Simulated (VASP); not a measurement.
# SnSeS in VASP: single point with PBE+D3(BJ)

Aim: the single point of SnSeS with PBE+D3(BJ).

Program: VASP 6.6.1. These are calculated values, not measurements. Logs are shortened: lines on timing, memory, paths and dates and some standing lists are left out, and cuts for length are marked.

### Step 1. The cell of the first run

The cell holds a slab with vacuum, 6 atoms: a = 3.745 Å, b = 3.745 Å, c = 23.668 Å, α = 90.00°, β = 90.00°, γ = 120.00°.

### Step 2. Single point, PBE+D3(BJ) (layers slid over each other)

INCAR

```
SYSTEM = SnSeS
PREC = Accurate
ENCUT = 400
EDIFF = 1E-6
ISMEAR = 0
SIGMA = 0.05
LREAL = .False.
LASPH = .True.
NELM = 120
ALGO = Normal
ISIF = 2
LWAVE = .False.
LCHARG = .False.
LDIPOL = .True.
IDIPOL = 3
DIPOL = 0.5 0.5 0.400
GGA = PE
IVDW = 12
NBANDS = 35
GGA_COMPAT = .False.
NELMDL = -8
```

KPOINTS

```
regular mesh
0
Gamma
  9 9 1
  0 0 0
```

POSCAR

```
SnSeS
1.0
    3.7452215582      0.0000000000      0.0000000000
   -1.8726107791      3.2434570122      0.0000000000
    0.0000000000      0.0000000000     23.6676266893
Se Sn S
2 2 2
Direct
    0.0000000000      0.0000000000      0.1901331324
    1.1666666667      0.6666666667      0.4776065422
    0.3333333333      0.6666666667      0.2586069000
    1.5000000000      1.3333333333      0.5460803097
    0.6666666667      0.3333333333      0.3204298194
    1.8333333333      1.0000000000      0.6079032291
```

Potentials or basis: VASP PAW PBE potentials, release 64 (Se, Sn_d, S).

On the command line:

```console
cat potpaw_PBE.64/Se/POTCAR potpaw_PBE.64/Sn_d/POTCAR potpaw_PBE.64/S/POTCAR > POTCAR
mpirun -np 1 vasp_std > vasp.out
```

OUTCAR:

```text
SYSTEM = SnSeS
   PREC = Accurate
   ENCUT = 400
   EDIFF = 1E-6
   ISMEAR = 0
   LREAL = .False.
   LASPH = .True.
   NELM = 120
   ISIF = 2
   GGA = PE
   IVDW = 12
   NELMDL = -8
 IVDW          = 12

 ion  position               nearest neighbor table
   1  0.000  0.000  0.190-   3 2.70   3 2.70   3 2.70
   2  0.167  0.667  0.478-   4 2.70   4 2.70   4 2.70
   3  0.333  0.667  0.259-   5 2.61   5 2.61   5 2.61   1 2.70   1 2.70   1 2.70
   4  0.500  0.333  0.546-   6 2.61   6 2.61   6 2.61   2 2.70   2 2.70   2 2.70
   5  0.667  0.333  0.320-   3 2.61   3 2.61   3 2.61
   6  0.833  0.000  0.608-   4 2.61   4 2.61   4 2.61

  LATTYP: Found a hexagonal cell.
 ALAT       =     3.7452215582
 C/A-ratio  =     6.3194196449

  Lattice vectors:

 A1 = (   3.7452215582,   0.0000000000,   0.0000000000)
 A2 = (  -1.8726107791,   3.2434570122,   0.0000000000)
 A3 = (   0.0000000000,   0.0000000000,  23.6676266893)

Analysis of symmetry for initial positions (statically):
=====================================================================
 Subroutine PRICEL returns:
 Original cell was already a primitive cell.

 Routine SETGRP: Setting up the symmetry group for a
 hexagonal supercell.

 Subroutine GETGRP returns: Found  1 space group operations
 (whereof  1 operations were pure point group operations)
 out of a pool of 24 trial point group operations.

The static configuration has the point symmetry C_1 .

Analysis of symmetry for dynamics (positions and initial velocities):
=====================================================================
 Subroutine PRICEL returns:
 Original cell was already a primitive cell.

 Routine SETGRP: Setting up the symmetry group for a
 hexagonal supercell.

 Subroutine GETGRP returns: Found  1 space group operations
 (whereof  1 operations were pure point group operations)
 out of a pool of 24 trial point group operations.

The dynamic configuration has the point symmetry C_1 .

 Subroutine INISYM returns: Found  1 space group operations
 (whereof  1 operations are pure point group operations),
 and found     1 'primitive' translations

----------------------------------------------------------------------------------------

                                     Primitive cell

  volume of cell :     287.5017

  direct lattice vectors                    reciprocal lattice vectors
     3.745221558  0.000000000  0.000000000     0.267006901  0.154156506  0.000000000
    -1.872610779  3.243457012  0.000000000     0.000000000  0.308313012  0.000000000
     0.000000000  0.000000000 23.667626689     0.000000000  0.000000000  0.042251807

  length of vectors
     3.745221558  3.745221558 23.667626689     0.308313012  0.308313012  0.042251807

  position of ions in fractional coordinates (direct lattice)
     0.000000000  0.000000000  0.190133132
     0.166666667  0.666666667  0.477606542
     0.333333333  0.666666667  0.258606900
     0.500000000  0.333333333  0.546080310
     0.666666667  0.333333333  0.320429819
     0.833333333  0.000000000  0.607903229

  ion indices of the primitive-cell ions
   primitive index   ion index
                 1           1
                 2           2
                 3           3
                 4           4
                 5           5
                 6           6

----------------------------------------------------------------------------------------

 KPOINTS: regular mesh

Automatic generation of k-mesh.
 Grid dimensions read from file:
 generate k-points for:    9    9    1

 Generating k-lattice:

  Cartesian coordinates                     Fractional coordinates (reciprocal lattice)
     0.029667433  0.017128501  0.000000000     0.111111111  0.000000000  0.000000000
     0.000000000  0.034257001  0.000000000     0.000000000  0.111111111  0.000000000
     0.000000000  0.000000000  0.042251807     0.000000000  0.000000000  1.000000000

  Length of vectors
     0.034257001  0.034257001  0.042251807

  Shift w.r.t. Gamma in fractional coordinates (k-lattice)
     0.000000000  0.000000000  0.000000000

 Subroutine IBZKPT returns following result:
 ===========================================

 Found     41 irreducible k-points:

 Following reciprocal coordinates:
            Coordinates               Weight
  0.000000  0.000000  0.000000      1.000000
  0.111111 -0.000000  0.000000      2.000000
  0.000000  0.111111  0.000000      2.000000
 -0.111111  0.111111  0.000000      2.000000
  0.222222 -0.000000  0.000000      2.000000
  0.000000  0.222222  0.000000      2.000000
[... 16 lines left out ...]
  0.333333  0.111111  0.000000      2.000000
 -0.111111  0.444444  0.000000      2.000000
 [... further k-points ...]
   k-points           NKPTS =     41   k-points in BZ     NKDIM =     41   number of bands    NBANDS=     35
   number of dos      NEDOS =    301   number of ions     NIONS =      6
   total plane-waves  NPLWV =  92160
   dimension x,y,z NGX =    24 NGY =   24 NGZ =  160
   dimension x,y,z NGXF=    48 NGYF=   48 NGZF=  320
   ions per type =               2   2   2
   NGX,Y,Z   is equivalent  to a cutoff of  10.65, 10.65, 11.24 a.u.
   NGXF,Y,Z  is equivalent  to a cutoff of  21.31, 21.31, 22.48 a.u.
 SYSTEM =  SnSeS
   PREC   = accura    normal or accurate (medium, high low for compatibility)
   ISTART =      0    job   : 0-new  1-cont  2-samecut
   ICHARG =      2    charge: 1-file 2-atom 10-const
   ISPIN  =      1    spin polarized calculation?
   LNONCOLLINEAR =      F non collinear calculations
   LSORBIT =      F    spin-orbit coupling
   LASPH  =      T    aspherical Exc in radial PAW
   ENCUT  =  400.0 eV  29.40 Ry    5.42 a.u.   6.11  6.11 38.60*2*pi/ulx,y,z
   NELM   =    120;   NELMIN=  2; NELMDL= -8     # of ELM steps
   EDIFF  = 0.1E-05   stopping-criterion for ELM
   LREAL  =      F    real-space projection
   EDIFFG = 0.1E-04   stopping-criterion for IOM
   NSW    =      0    number of steps for IOM
   IBRION =     -1    ionic relax: 0-MD 1-quasi-New 2-CG
   NFREE  =      0    steps in history (QN), initial steepest desc. (CG)
   ISIF   =      2    stress and relaxation
   ISYM   =      2    0-nonsym 1-usesym 2-fastsym
   POTIM  = 0.5000    time-step for ionic-motion
   TEBEG  =    0.0;   TEEND  =   0.0 temperature during run
   PSTRESS=    0.0 pullay stress
   NELECT =      52.0000    total number of electrons
   NUPDOWN=      -1.0000    fix difference up-down
   EMIN   =  10.00;   EMAX   =-10.00  energy-range for DOS
   EFERMI =   0.00;   METHOD = LEGACY
   ISMEAR =     0;   SIGMA  =   0.05  broadening in eV -4-tet -1-fermi 0-gaus
   EFERMI_NEDOS =   21; number of points for ismear=-14 and -15
   IALGO  =     38    algorithm
   IMIX   =      4    mixing-type and parameters
     AMIX     =   0.40;   BMIX     =  1.00
     AMIX_MAG =   1.60;   BMIX_MAG =  1.00
  volume/ion in A,a.u.               =      47.92       323.36
  Fermi-wavevector in a.u.,A,eV,Ry     =   0.925826  1.749557 11.662274  0.857153
  Thomas-Fermi vector in A             =   2.051722
   LORBIT       =      0    0 simple, 1 ext, 2 COOP (PROOUT), +10 PAW based schemes
   GGA     = PE    functional components
   LHFCALC =     F    Hartree Fock is set to
   AEXX    =    0.0000 exact exchange contribution
   IVDW    =    12    specifies the selected vdW correction
   LEPSILON=     F    determine dielectric tensor
   LRPA    =     F    only Hartree local field effects (RPA)
 non-spin polarized calculation
 Gauss-broadening in eV      SIGMA  =   0.05
  energy-cutoff  :      400.00
  volume of cell :      287.50
 maximum number of plane-waves:      5264
   NGX = 13   NGY = 13   NGZ = 77

 dipolmoment           0.000000      0.000000     -0.000027 electrons x Angstroem

 number of electron      52.0000027 magnetization

 dipolmoment           0.000000      0.000000      0.040960 electrons x Angstroem

 Free energy of the ion-electron system (eV)
  ---------------------------------------------------
  ext. energy  EPLUGINS =         0.00000000
  ---------------------------------------------------
  free energy    TOTEN  =       -24.97908353 eV

  energy without entropy =      -24.97908353  energy(sigma->0) =      -24.97908353

 E-fermi :  -0.3477     XC(G=0):  -5.3811

 val. band max:       -0.6276786159   @ k =   0.0000   0.0000   0.0000
 cond. band min:       0.0370589415   @ k =   0.0000   0.4444   0.0000
 fundamental gap:      0.6647375574
 Fermi energy:        -0.3477087478

 k-point     1 :       0.0000    0.0000    0.0000
  band No.  band energies     occupation
      1     -22.1094      2.00000
      2     -22.1093      2.00000
      3     -22.0710      2.00000
      4     -22.0540      2.00000
      5     -22.0539      2.00000
      6     -21.8140      2.00000
[... 27 lines left out ...]
     34       4.2047      0.00000
     35       4.7101      0.00000

 k-point     2 :       0.1111   -0.0000    0.0000
  band No.  band energies     occupation
      1     -22.1149      2.00000
      2     -22.1036      2.00000
      3     -22.0670      2.00000
      4     -22.0578      2.00000
      5     -22.0537      2.00000
      6     -21.8196      2.00000
[... 27 lines left out ...]
     34       4.4861      0.00000
     35       4.9490      0.00000

 k-point     3 :       0.0000    0.1111    0.0000
  band No.  band energies     occupation
      1     -22.1149      2.00000
      2     -22.1037      2.00000
      3     -22.0670      2.00000
      4     -22.0578      2.00000
      5     -22.0537      2.00000
      6     -21.8195      2.00000
[... 27 lines left out ...]
     34       4.4856      0.00000
     35       4.9489      0.00000
[... 723 lines left out ...]
 k-point    23 :       0.3333    0.1111    0.0000
  band No.  band energies     occupation
      1     -22.1548      2.00000
      2     -22.0887      2.00000
      3     -22.0768      2.00000
      4     -22.0421      2.00000
      5     -22.0300      2.00000
      6     -21.8595      2.00000
[... 27 lines left out ...]
     34       5.3523      0.00000
     35       5.4383      0.00000

 k-point    24 :      -0.1111    0.4444    0.0000
  band No.  band energies     occupation
      1     -22.1548      2.00000
      2     -22.0888      2.00000
      3     -22.0768      2.00000
      4     -22.0420      2.00000
      5     -22.0299      2.00000
      6     -21.8594      2.00000
[... 27 lines left out ...]
     34       5.2992      0.00000
     35       5.5159      0.00000

 [... further k-points ...]

------------------------ aborting loop because EDIFF is reached ----------------------------------------

 vacuum level on the upper side and lower side of the slab       (xc-potential included)         0.080        -0.493

 Edisp (eV)   -1.62584

 E8    (eV) :    -0.7123

  FORCE on cell =-STRESS in cart. coord.  units (eV):
  Direction    XX          YY          ZZ          XY          YZ          ZX
  --------------------------------------------------------------------------------------
  -------------------------------------------------------------------------------------
  Total      -0.15915    -0.16999    -0.50246     0.01980     0.01422     0.03593
  in kB      -0.88691    -0.94729    -2.80010     0.11032     0.07927     0.20023
  external pressure =       -1.54 kB  Pullay stress =        0.00 kB

 VOLUME and BASIS-vectors are now :
 -----------------------------------------------------------------------------
  energy-cutoff  :      400.00
  volume of cell :      287.50
      direct lattice vectors                 reciprocal lattice vectors
     3.745221558  0.000000000  0.000000000     0.267006901  0.154156506  0.000000000
    -1.872610779  3.243457012  0.000000000     0.000000000  0.308313012  0.000000000
     0.000000000  0.000000000 23.667626689     0.000000000  0.000000000  0.042251807

 POSITION                                       TOTAL-FORCE (eV/Angst)
 -----------------------------------------------------------------------------------
      0.00000      0.00000      4.50000        -0.002693     -0.000056     -0.003054
     -0.62420      2.16230     11.30381         0.003463      0.006828     -0.070969
     -0.00000      2.16230      6.12061         0.000075      0.001553      0.040166
      1.24841      1.08115     12.92442        -0.000392     -0.002046     -0.014337
      1.87261      1.08115      7.58381        -0.003015     -0.006564      0.053612
      3.12102      0.00000     14.38763         0.002563      0.000285     -0.005417
 -----------------------------------------------------------------------------------
    total drift:                                0.000012      0.000014     -0.005113

  FREE ENERGIE OF THE ION-ELECTRON SYSTEM (eV)
  ---------------------------------------------------
  free  energy   TOTEN  =       -26.6049274846 eV

  energy  without entropy=      -26.6049274846  energy(sigma->0) =      -26.60492748

 vacuum level on the upper side and lower side of the slab         5.484         4.897
```

Wall time 9.5 min (1 thread of Oxide Virtual Turin-like, shared host); peak memory 0.43 GiB.

What came out:

```
Free energy                : -26.6049 eV
Largest force              : 0.071 eV/Å
Band gap on the k mesh     : 0.66 eV (least direct gap 1.10 eV)
Dispersion energy per atom : -0.271 eV
```

Forces in eV/Å, atoms in the order of the input:
```
Se  -0.003  0.000 -0.003
Se   0.003  0.007 -0.071
Sn   0.000  0.002  0.040
Sn   0.000 -0.002 -0.014
S   -0.003 -0.007  0.054
S    0.003  0.000 -0.005
```

Levels at points of the mesh, in eV from the valence-band top:
```
           k point  band 22  band 23  band 24  band 25  band 26  band 27  band 28  band 29  band 30  band 31
(0.00, 0.00, 0.00)    -0.94    -0.29    -0.29     0.00     0.00     1.37     1.89     3.02     3.34     4.53
```

Caveat: the cell differs from its parent crystal (layers slid over each other); semilocal functionals underestimate gaps, and a narrow one can read as zero; spin-orbit coupling is left out, which moves the levels of the heavy elements.
